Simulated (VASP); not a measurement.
# K2Pt (Immm) in VASP: a series of runs, part 2 of 3

VASP 6.6.1. The steps go on from the part before.

## (4) Single point, r2SCAN (strain -0.0100 x Voigt [0, 0, 0, 1, 0, 0])

POSCAR reads:

```
K2Pt
1.0
    0.0000000000      3.7549925735      3.7549925735
    3.7738618829     -0.0188693094      3.7738618829
    3.7738618829      3.7738618829     -0.0188693094
K Pt
2 1
Direct
    0.7500000000      0.7500000000      0.7500000000
    0.2500000000      0.2500000000      0.2500000000
    0.0000000000      0.0000000000      0.0000000000
```

INCAR.step1 reads:

```
SYSTEM = K2Pt
PREC = Accurate ; ENCUT = 520
ISMEAR = 0 ; SIGMA = 0.05
LREAL = .FALSE. ; LASPH = .TRUE.
NELM = 100 ; NBANDS = 21
GGA = PE ; ALGO = Normal
EDIFF = 1E-4 ; LWAVE = .TRUE.
LCHARG = .FALSE.
```

INCAR.step2 reads:

```
SYSTEM = K2Pt
PREC = Accurate ; ENCUT = 520
EDIFF = 1E-7 ; ISMEAR = 0
SIGMA = 0.05 ; LREAL = .FALSE.
LASPH = .TRUE. ; NELM = 100
ALGO = Normal ; ISIF = 2
LWAVE = .FALSE. ; LCHARG = .FALSE.
METAGGA = R2SCAN ; LMIXTAU = .TRUE.
NBANDS = 21 ; ISTART = 1
```

KPOINTS reads:

```
Automatic mesh
0
G
  6 6 6
  0 0 0
```

Potentials or basis: VASP PAW PBE potentials, release 64 (K_sv, Pt).

On the command line:

```
$ cat potpaw_PBE.64/K_sv/POTCAR potpaw_PBE.64/Pt/POTCAR > POTCAR
$ cp INCAR.step1 INCAR
$ mpirun -np 1 vasp_std > vasp.out
$ cp INCAR.step2 INCAR
$ mpirun -np 1 vasp_std > vasp.out
```

OUTCAR:

```text
SYSTEM = K2Pt
   PREC = Accurate
   ENCUT = 520
   EDIFF = 1E-7
   ISMEAR = 0
   LREAL = .FALSE.
   LASPH = .TRUE.
   NELM = 100
   ISIF = 2
   METAGGA = R2SCAN
   ISTART = 1

 ion  position               nearest neighbor table
   1  0.750  0.750  0.750-   3 3.26   3 3.26   3 3.28   3 3.28   2 3.77   2 3.77   2 3.77   2 3.77
                             2 3.77   2 3.77
   2  0.250  0.250  0.250-   3 3.26   3 3.26   3 3.28   3 3.28   1 3.77   1 3.77   1 3.77   1 3.77
                             1 3.77   1 3.77
   3  0.000  0.000  0.000-   1 3.26   2 3.26   2 3.26   1 3.26   1 3.28   2 3.28   2 3.28   1 3.28

  LATTYP: Found a body centered orthorhombic cell.
 ALAT       =     5.3103614241
 B/A-ratio  =     1.0100502512
 C/A-ratio  =     1.4213201632

  Lattice vectors:

 A1 = (  -3.7738618829,   0.0188693094,  -3.7738618829)
 A2 = (  -3.7738618829,  -0.0188693094,   3.7738618829)
 A3 = (   3.7738618829,   3.7738618829,  -0.0188693094)

Analysis of symmetry for initial positions (statically):
=====================================================================
 Subroutine PRICEL returns:
 Original cell was already a primitive cell.

 Routine SETGRP: Setting up the symmetry group for a
 body centered orthorhombic supercell.

 Subroutine GETGRP returns: Found  8 space group operations
 (whereof  8 operations were pure point group operations)
 out of a pool of  8 trial point group operations.

The static configuration has the point symmetry D_2h.

Analysis of symmetry for dynamics (positions and initial velocities):
=====================================================================
 Subroutine PRICEL returns:
 Original cell was already a primitive cell.

 Routine SETGRP: Setting up the symmetry group for a
 body centered orthorhombic supercell.

 Subroutine GETGRP returns: Found  8 space group operations
 (whereof  8 operations were pure point group operations)
 out of a pool of  8 trial point group operations.

The dynamic configuration has the point symmetry D_2h.

 Subroutine INISYM returns: Found  8 space group operations
 (whereof  8 operations are pure point group operations),
 and found     1 'primitive' translations

----------------------------------------------------------------------------------------

                                     Primitive cell

  volume of cell :     107.4922

  direct lattice vectors                    reciprocal lattice vectors
     0.000000000  3.754992574  3.754992574    -0.132490275  0.133156056  0.133156056
     3.773861883 -0.018869309  3.773861883     0.132490275 -0.131831120  0.131831120
     3.773861883  3.773861883 -0.018869309     0.132490275  0.131831120 -0.131831120

  length of vectors
     5.310361424  5.337080014  5.337080014     0.230249307  0.228719394  0.228719394

  position of ions in fractional coordinates (direct lattice)
     0.750000000  0.750000000  0.750000000
     0.250000000  0.250000000  0.250000000
     0.000000000  0.000000000  0.000000000

  ion indices of the primitive-cell ions
   primitive index   ion index
                 1           1
                 2           2
                 3           3

----------------------------------------------------------------------------------------

 KPOINTS: Automatic mesh

Automatic generation of k-mesh.
 Grid dimensions read from file:
 generate k-points for:    6    6    6

 Generating k-lattice:

  Cartesian coordinates                     Fractional coordinates (reciprocal lattice)
    -0.022081713  0.022192676  0.022192676     0.166666667  0.000000000  0.000000000
     0.022081713 -0.021971853  0.021971853     0.000000000  0.166666667 -0.000000000
     0.022081713  0.021971853 -0.021971853     0.000000000  0.000000000  0.166666667

  Length of vectors
     0.038374884  0.038119899  0.038119899

  Shift w.r.t. Gamma in fractional coordinates (k-lattice)
     0.000000000  0.000000000  0.000000000

 Subroutine IBZKPT returns following result:
 ===========================================

 Found     46 irreducible k-points:

 Following reciprocal coordinates:
            Coordinates               Weight
  0.000000  0.000000  0.000000      1.000000
  0.166667  0.000000  0.000000      4.000000
  0.333333  0.000000 -0.000000      4.000000
  0.500000  0.000000  0.000000      2.000000
  0.000000  0.166667  0.000000      4.000000
  0.166667  0.166667  0.000000      4.000000
[... 16 lines left out ...]
  0.500000  0.166667  0.166667      4.000000
 -0.333333  0.166667  0.166667      4.000000
 [... further k-points ...]
   k-points           NKPTS =     46   k-points in BZ     NKDIM =     46   number of bands    NBANDS=     21
   number of dos      NEDOS =    301   number of ions     NIONS =      3
   total plane-waves  NPLWV =  64000
   dimension x,y,z NGX =    40 NGY =   40 NGZ =   40
   dimension x,y,z NGXF=    80 NGYF=   80 NGZF=   80
   ions per type =               2   1
   NGX,Y,Z   is equivalent  to a cutoff of  12.52, 12.46, 12.46 a.u.
   NGXF,Y,Z  is equivalent  to a cutoff of  25.04, 24.92, 24.92 a.u.
 SYSTEM =  K2Pt
   PREC   = accura    normal or accurate (medium, high low for compatibility)
   ISTART =      1    job   : 0-new  1-cont  2-samecut
   ICHARG =      0    charge: 1-file 2-atom 10-const
   ISPIN  =      1    spin polarized calculation?
   LNONCOLLINEAR =      F non collinear calculations
   LSORBIT =      F    spin-orbit coupling
   LASPH  =      T    aspherical Exc in radial PAW
   ENCUT  =  520.0 eV  38.22 Ry    6.18 a.u.   9.87  9.92  9.92*2*pi/ulx,y,z
   NELM   =    100;   NELMIN=  2; NELMDL=  0     # of ELM steps
   EDIFF  = 0.1E-06   stopping-criterion for ELM
   LREAL  =      F    real-space projection
   EDIFFG = 0.1E-05   stopping-criterion for IOM
   NSW    =      0    number of steps for IOM
   IBRION =     -1    ionic relax: 0-MD 1-quasi-New 2-CG
   NFREE  =      0    steps in history (QN), initial steepest desc. (CG)
   ISIF   =      2    stress and relaxation
   ISYM   =      2    0-nonsym 1-usesym 2-fastsym
   POTIM  = 0.5000    time-step for ionic-motion
   TEBEG  =    0.0;   TEEND  =   0.0 temperature during run
   PSTRESS=    0.0 pullay stress
   NELECT =      28.0000    total number of electrons
   NUPDOWN=      -1.0000    fix difference up-down
   EMIN   =  10.00;   EMAX   =-10.00  energy-range for DOS
   EFERMI =   0.00;   METHOD = LEGACY
   ISMEAR =     0;   SIGMA  =   0.05  broadening in eV -4-tet -1-fermi 0-gaus
   EFERMI_NEDOS =   21; number of points for ismear=-14 and -15
   IALGO  =     38    algorithm
   IMIX   =      4    mixing-type and parameters
     AMIX     =   0.40;   BMIX     =  1.00
     AMIX_MAG =   1.60;   BMIX_MAG =  1.00
  volume/ion in A,a.u.               =      35.83       241.80
  Fermi-wavevector in a.u.,A,eV,Ry     =   1.045527  1.975759 14.872883  1.093126
  Thomas-Fermi vector in A             =   2.180326
   LORBIT       =      0    0 simple, 1 ext, 2 COOP (PROOUT), +10 PAW based schemes
   METAGGA = R2SCAN    functional components
   LHFCALC =     F    Hartree Fock is set to
   AEXX    =    0.0000 exact exchange contribution
   IVDW    =     0    specifies the selected vdW correction
   LEPSILON=     F    determine dielectric tensor
   LRPA    =     F    only Hartree local field effects (RPA)
 non-spin polarized calculation
 Gauss-broadening in eV      SIGMA  =   0.05
  energy-cutoff  :      520.00
  volume of cell :      107.49
 maximum number of plane-waves:      2908
   NGX = 19   NGY = 19   NGZ = 19

 number of electron      28.0000005 magnetization

 Free energy of the ion-electron system (eV)
  ---------------------------------------------------
  ext. energy  EPLUGINS =         0.00000000
  ---------------------------------------------------
  free energy    TOTEN  =       -63.61553249 eV

  energy without entropy =      -63.61553249  energy(sigma->0) =      -63.61553249

 E-fermi :   0.5748     XC(G=0):  -8.0223

 val. band max:        0.2649692151   @ k =   0.0000   0.5000   0.5000
 cond. band min:       1.7974077649   @ k =   0.0000   0.5000  -0.0000
 fundamental gap:      1.5324385498
 Fermi energy:         0.5748280705

 k-point     1 :       0.0000    0.0000    0.0000
  band No.  band energies     occupation
      1     -30.8927      2.00000
      2     -30.8281      2.00000
      3     -13.7258      2.00000
      4     -13.7238      2.00000
      5     -13.7217      2.00000
      6     -13.5084      2.00000
[... 565 lines left out ...]
     20       7.6107      0.00000
     21       7.6524      0.00000

 [... further k-points ...]

------------------------ aborting loop because EDIFF is reached ----------------------------------------

  FORCE on cell =-STRESS in cart. coord.  units (eV):
  Direction    XX          YY          ZZ          XY          YZ          ZX
  --------------------------------------------------------------------------------------
  -------------------------------------------------------------------------------------
  Total        0.0342358      0.0341211      0.0341211      0.0000000      0.0645876      0.0000000
  in kB        0.5102869      0.5085772      0.5085772      0.0000000      0.9626815      0.0000000
  external PRESSURE =       0.5091471 kB  Pullay stress =       0.0000000 kB

 VOLUME and BASIS-vectors are now :
 -----------------------------------------------------------------------------
  energy-cutoff  :      520.00
  volume of cell :      107.49
      direct lattice vectors                 reciprocal lattice vectors
     0.000000000  3.754992574  3.754992574    -0.132490275  0.133156056  0.133156056
     3.773861883 -0.018869309  3.773861883     0.132490275 -0.131831120  0.131831120
     3.773861883  3.773861883 -0.018869309     0.132490275  0.131831120 -0.131831120

 POSITION                                       TOTAL-FORCE (eV/Angst)
 -----------------------------------------------------------------------------------
      5.66079      5.63249      5.63249        -0.014037      0.000000      0.000000
      1.88693      1.87750      1.87750         0.014037     -0.000000     -0.000000
      0.00000      0.00000      0.00000         0.000000     -0.000000      0.000000
 -----------------------------------------------------------------------------------
    total drift:                               -0.000000     -0.000000      0.000000

  FREE ENERGIE OF THE ION-ELECTRON SYSTEM (eV)
  ---------------------------------------------------
  free  energy   TOTEN  =       -63.6155324857 eV

  energy  without entropy=      -63.6155324857  energy(sigma->0) =      -63.61553249
```

Run time: 10 min. Hardware: 1 thread of Intel Xeon 8259CL, shared host; peak memory 0.32 GiB.

What came out:

- Free energy: -63.6155 eV
- Pressure: 0.1 GPa
- Largest force: 0.014 eV/Å
- Band gap on the k mesh: 1.53 eV (least direct gap 1.59 eV)

Forces in eV/Å, atoms in the order of the input:
```
K   -0.014  0.000  0.000
K    0.014  0.000  0.000
Pt   0.000  0.000  0.000
```

Caveat: the cell differs from its parent crystal (strain -0.0100 x Voigt [0, 0, 0, 1, 0, 0]); the PAW data sets were made with another functional, which shifts forces and pressure a little; spin-orbit coupling is left out, which moves the levels of the heavy elements. A k mesh can miss the band edges.

(Continued in part 3 of 3.)
